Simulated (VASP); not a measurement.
# LuPd (Pm-3m) in VASP: a series of runs, part 2 of 2

VASP 6.6.1. Earlier steps stand in the parts before.

### Step 3. Relaxation of cell and atoms, LDA, target pressure 6 GPa, at which the enthalpy is minimised

File INCAR:

```
SYSTEM = LuPd
ALGO = Normal
EDIFF = 1E-7
EDIFFG = -0.02
ENCUT = 600
GGA = CA
IBRION = 2
ISIF = 3
ISMEAR = -1
LASPH = .TRUE.
LCHARG = .FALSE.
LREAL = .FALSE.
LWAVE = .FALSE.
NELM = 100
NSW = 100
PREC = Accurate
PSTRESS = 60.0
SIGMA = 0.1
```

File KPOINTS:

```
k-points
0
G
  6 6 6
  0 0 0
```

File POSCAR:

```
LuPd
1.0
    3.4150000000      0.0000000000      0.0000000000
    0.0000000000      3.4150000000      0.0000000000
    0.0000000000      0.0000000000      3.4150000000
Lu Pd
1 1
Direct
    0.0000000000      0.0000000000      0.0000000000
    0.5000000000      0.5000000000      0.5000000000
```

Potentials or basis: VASP PAW PBE potentials, release 64 (Lu, Pd).

Run with:

```bash
$ cat potpaw_PBE.64/Lu/POTCAR potpaw_PBE.64/Pd/POTCAR > POTCAR
$ mpirun -np 1 vasp_std > vasp.out
```

OUTCAR:

```text
SYSTEM = LuPd
   EDIFF = 1E-7
   EDIFFG = -0.02
   ENCUT = 600
   GGA = CA
   IBRION = 2
   ISIF = 3
   ISMEAR = -1
   LASPH = .TRUE.
   LREAL = .FALSE.
   NELM = 100
   NSW = 100
   PREC = Accurate
   PSTRESS = 60.0

 ion  position               nearest neighbor table
   1  0.000  0.000  0.000-   2 2.96   2 2.96   2 2.96   2 2.96   2 2.96   2 2.96   2 2.96   2 2.96

   2  0.500  0.500  0.500-   1 2.96   1 2.96   1 2.96   1 2.96   1 2.96   1 2.96   1 2.96   1 2.96

  LATTYP: Found a simple cubic cell.
 ALAT       =     3.4150000000

  Lattice vectors:

 A1 = (   3.4150000000,   0.0000000000,   0.0000000000)
 A2 = (   0.0000000000,   3.4150000000,   0.0000000000)
 A3 = (   0.0000000000,   0.0000000000,   3.4150000000)
[... 174 lines left out ...]

  FORCE on cell =-STRESS in cart. coord.  units (eV):
  Direction    XX          YY          ZZ          XY          YZ          ZX
  --------------------------------------------------------------------------------------
  -------------------------------------------------------------------------------------
  Total       -1.4913329     -1.4913329     -1.4913329     -0.0000000     -0.0000000      0.0000000
  in kB      -59.9947243    -59.9947243    -59.9947243     -0.0000000     -0.0000000      0.0000000
  external PRESSURE =    -119.9947243 kB  Pullay stress =      60.0000000 kB
[... 101 lines left out ...]
--------------------------------------- Ionic step        4  -------------------------------------------

 number of electron      34.9999986 magnetization

 Free energy of the ion-electron system (eV)
  ---------------------------------------------------
  ext. energy  EPLUGINS =         0.00000000
  ---------------------------------------------------
  free energy    TOTEN  =       -13.57001234 eV

  energy without entropy =      -13.53929876  energy(sigma->0) =      -13.55465555

 E-fermi :   6.6523     XC(G=0): -12.9988

 val. band max:        6.5748797468   @ k =   0.5000   0.0000   0.0000
 cond. band min:       6.7357368434   @ k =   0.5000   0.5000   0.1667
 fundamental gap:      0.1608570966
 Fermi energy:         6.6523127026

 k-point     1 :       0.0000    0.0000    0.0000
  band No.  band energies     occupation
      1     -49.3303      2.00000
      2     -20.0662      2.00000
      3     -20.0662      2.00000
      4     -20.0662      2.00000
      5      -1.1236      2.00000
      6       1.2621      2.00000
[... 502 lines left out ...]
  energy  without entropy=      -13.5392987564  energy(sigma->0) =      -13.55465555

  enthalpy is  TOTEN    =       -12.2188207156 eV   P V=        1.3511916278

 reached required accuracy - stopping structural energy minimisation
```

OSZICAR:

```text
N       E                     dE             d eps       ncg     rms          rms(c)
DAV:   1     0.183289913494E+03    0.18329E+03   -0.16048E+04  1087   0.591E+03
DAV:   2     0.106409043138E+01   -0.18223E+03   -0.17584E+03   900   0.526E+02
DAV:   3    -0.135210745117E+02   -0.14585E+02   -0.14338E+02   903   0.109E+02
[... 55 lines left out ...]
DAV:   4    -0.135698213500E+02   -0.12581E-03   -0.30839E-04  1406   0.497E-01    0.445E-02
DAV:   5    -0.135699342867E+02   -0.11294E-03   -0.14005E-04  1501   0.125E-01    0.356E-02
DAV:   6    -0.135700063124E+02   -0.72026E-04   -0.10679E-04  1477   0.189E-01    0.118E-02
DAV:   7    -0.135700121162E+02   -0.58038E-05   -0.14996E-05  1416   0.839E-02    0.195E-03
DAV:   8    -0.135700123267E+02   -0.21047E-06   -0.23707E-06  1195   0.117E-02    0.206E-03
DAV:   9    -0.135700123434E+02   -0.16746E-07   -0.23446E-07   853   0.116E-02
   4 F= -.12218821E+02 E0= -.12203464E+02  d E =-.153873E+00
```

CONTCAR:

```text
LuPd
   1.00000000000000
     3.3043960362473106   -0.0000000000000000    0.0000000000000000
    -0.0000000000000000    3.3043960362473106    0.0000000000000000
    -0.0000000000000000   -0.0000000000000000    3.3043960362473106
  Lu              Pd
     1     1
Direct
     0.0000000000000000    0.0000000000000000    0.0000000000000000
     0.5000000000000000    0.5000000000000000    0.5000000000000000

  0.00000000E+00  0.00000000E+00  0.00000000E+00
  0.00000000E+00  0.00000000E+00  0.00000000E+00
```

It took 2.1 min on 1 thread of Intel Xeon 8259CL, shared host; peak memory 0.17 GiB.

What came out:

```
Free energy                                                : -13.5700 eV
Relaxed volume                                             : 18.04 Å³/atom
Relaxed cell                                               : a = 3.304 Å, b = 3.304 Å, c = 3.304 Å, α = 90.00°, β = 90.00°, γ = 90.00°
Space group after relaxing (to 0.1 Å)                      : Pm-3m (No. 221)
Energy change on relaxing (the run minimises the enthalpy) : -6.8 meV/atom
Ionic steps                                                : 4
Pressure after relaxing                                    : 5.9 GPa
Band gap on the k mesh                                     : zero (an odd number of electrons rules out a gap without spin polarisation)
```

Step by step:
```csv
step,energy change (eV),largest force (eV/Å),pressure (GPa),volume (Å³)
1,0.0000,0.0000,-6.00,39.83
2,0.4338,0.0000,30.54,31.83
3,-0.0164,0.0000,5.62,36.16
4,-0.0136,0.0000,5.90,36.08
```

Final structure:
```
Lu Pd
1.0
     3.30440    0.00000    0.00000
     0.00000    3.30440    0.00000
     0.00000    0.00000    3.30440
Lu Pd
1 1
Direct
  0.00000 0.00000 0.00000
  0.50000 0.50000 0.50000
```

Caveat: the cell is relaxed towards a set pressure, so the run minimises the enthalpy, not the energy; the PAW data sets were made with another functional, which shifts forces and pressure a little; spin-orbit coupling is left out, which moves the levels of the heavy elements. Zero-point motion and thermal expansion aren't in these numbers.

### Step 4. Relaxation of cell and atoms, LDA, target pressure 8 GPa, at which the enthalpy is minimised

File INCAR:

```
PREC = Accurate
ENCUT = 600
EDIFF = 1E-6
ISMEAR = -1
SIGMA = 0.1
LREAL = False
LASPH = True
NELM = 100
ALGO = Normal
ISIF = 3
LWAVE = False
LCHARG = False
GGA = CA
IBRION = 2
NSW = 100
EDIFFG = -0.02
PSTRESS = 80.0
```

File KPOINTS:

```
regular mesh
0
Gamma
  6 6 6
```

POSCAR is that of step 3.

Run with:

```bash
$ cat potpaw_PBE.64/Lu/POTCAR potpaw_PBE.64/Pd/POTCAR > POTCAR
$ mpirun -np 1 vasp_std > vasp.out
```

Run time: 1.9 min. Hardware: 1 thread of Intel Xeon 8259CL, shared host; peak memory 0.17 GiB.

The run converged. Its results:

```yaml
Free_energy: -13.5495 eV
Relaxed_volume: 17.80 Å³/atom
Relaxed_cell: a = 3.290 Å, b = 3.290 Å, c = 3.290 Å, α = 90.00°, β = 90.00°, γ = 90.00°
Space_group_after_relaxing_to_0.1_Å: Pm-3m (No. 221)
Energy_change_on_relaxing_the_run_minimises_the_enthalpy: +3.5 meV/atom
Ionic_steps: 4
Pressure_after_relaxing: 7.9 GPa
Band_gap_on_the_k_mesh: zero (an odd number of electrons rules out a gap without spin polarisation)
```

The path:
| step | energy change (eV) | largest force (eV/Å) | pressure (GPa) | volume (Å³) |
| --- | --- | --- | --- | --- |
| 1 | 0.0000 | 0.0000 | -6.09 | 39.83 |
| 2 | 0.7174 | 0.0000 | 41.30 | 30.56 |
| 3 | -0.0003 | 0.0000 | 7.18 | 35.76 |
| 4 | 0.0069 | 0.0000 | 7.85 | 35.60 |

Final structure:
```cif
data_structure
_symmetry_space_group_name_H-M 'P 1'
_symmetry_Int_Tables_number 1
_cell_length_a 3.2898
_cell_length_b 3.2898
_cell_length_c 3.2898
_cell_angle_alpha 90.000
_cell_angle_beta 90.000
_cell_angle_gamma 90.000
_cell_volume 35.60
loop_
_atom_site_label
_atom_site_type_symbol
_atom_site_fract_x
_atom_site_fract_y
_atom_site_fract_z
_atom_site_occupancy
Lu1 Lu 0.00000 0.00000 0.00000 1
Pd1 Pd 0.50000 0.50000 0.50000 1
```

Levels at points of the mesh, in eV from the Fermi level:
```csv
k point,band 15,band 16,band 17,band 18,band 19,band 20
"(0.00, 0.00, 0.00)",-3.47,-3.47,-3.47,1.51,1.51,6.15
"(0.50, 0.00, 0.00)",-3.50,-3.50,-3.03,-0.97,-0.11,2.03
"(0.50, 0.50, 0.00)",-4.33,-2.53,-1.09,0.98,0.98,2.11
"(0.50, 0.50, 0.50)",-2.48,-2.48,-1.77,-1.77,-1.77,4.84
```

Caveat: the cell is relaxed towards a set pressure, so the run minimises the enthalpy, not the energy; the PAW data sets were made with another functional, which shifts forces and pressure a little; spin-orbit coupling is left out, which moves the levels of the heavy elements. Zero-point motion and thermal expansion aren't in these numbers.

### Step 5. The runs side by side

```csv
cell,gap on the mesh (eV),pressure (GPa)
relaxed to 4 GPa,none,3.9
relaxed to 6 GPa,none,5.9
relaxed to 8 GPa,none,7.9
```

Alike in all rows: task relaxation of cell and atoms; level LDA; potentials or basis VASP PAW PBE potentials, release 64 (Lu, Pd); no spin polarisation; k mesh 6 × 6 × 6; cutoff (eV) 600; smearing fermi-dirac 0.1 eV.

Caveats: the cell is relaxed towards a set pressure, so the run minimises the enthalpy, not the energy; the PAW data sets were made with another functional, which shifts forces and pressure a little; spin-orbit coupling is left out, which moves the levels of the heavy elements.

Total energies depend on the potentials used, so only differences within one code and one set of settings carry meaning.
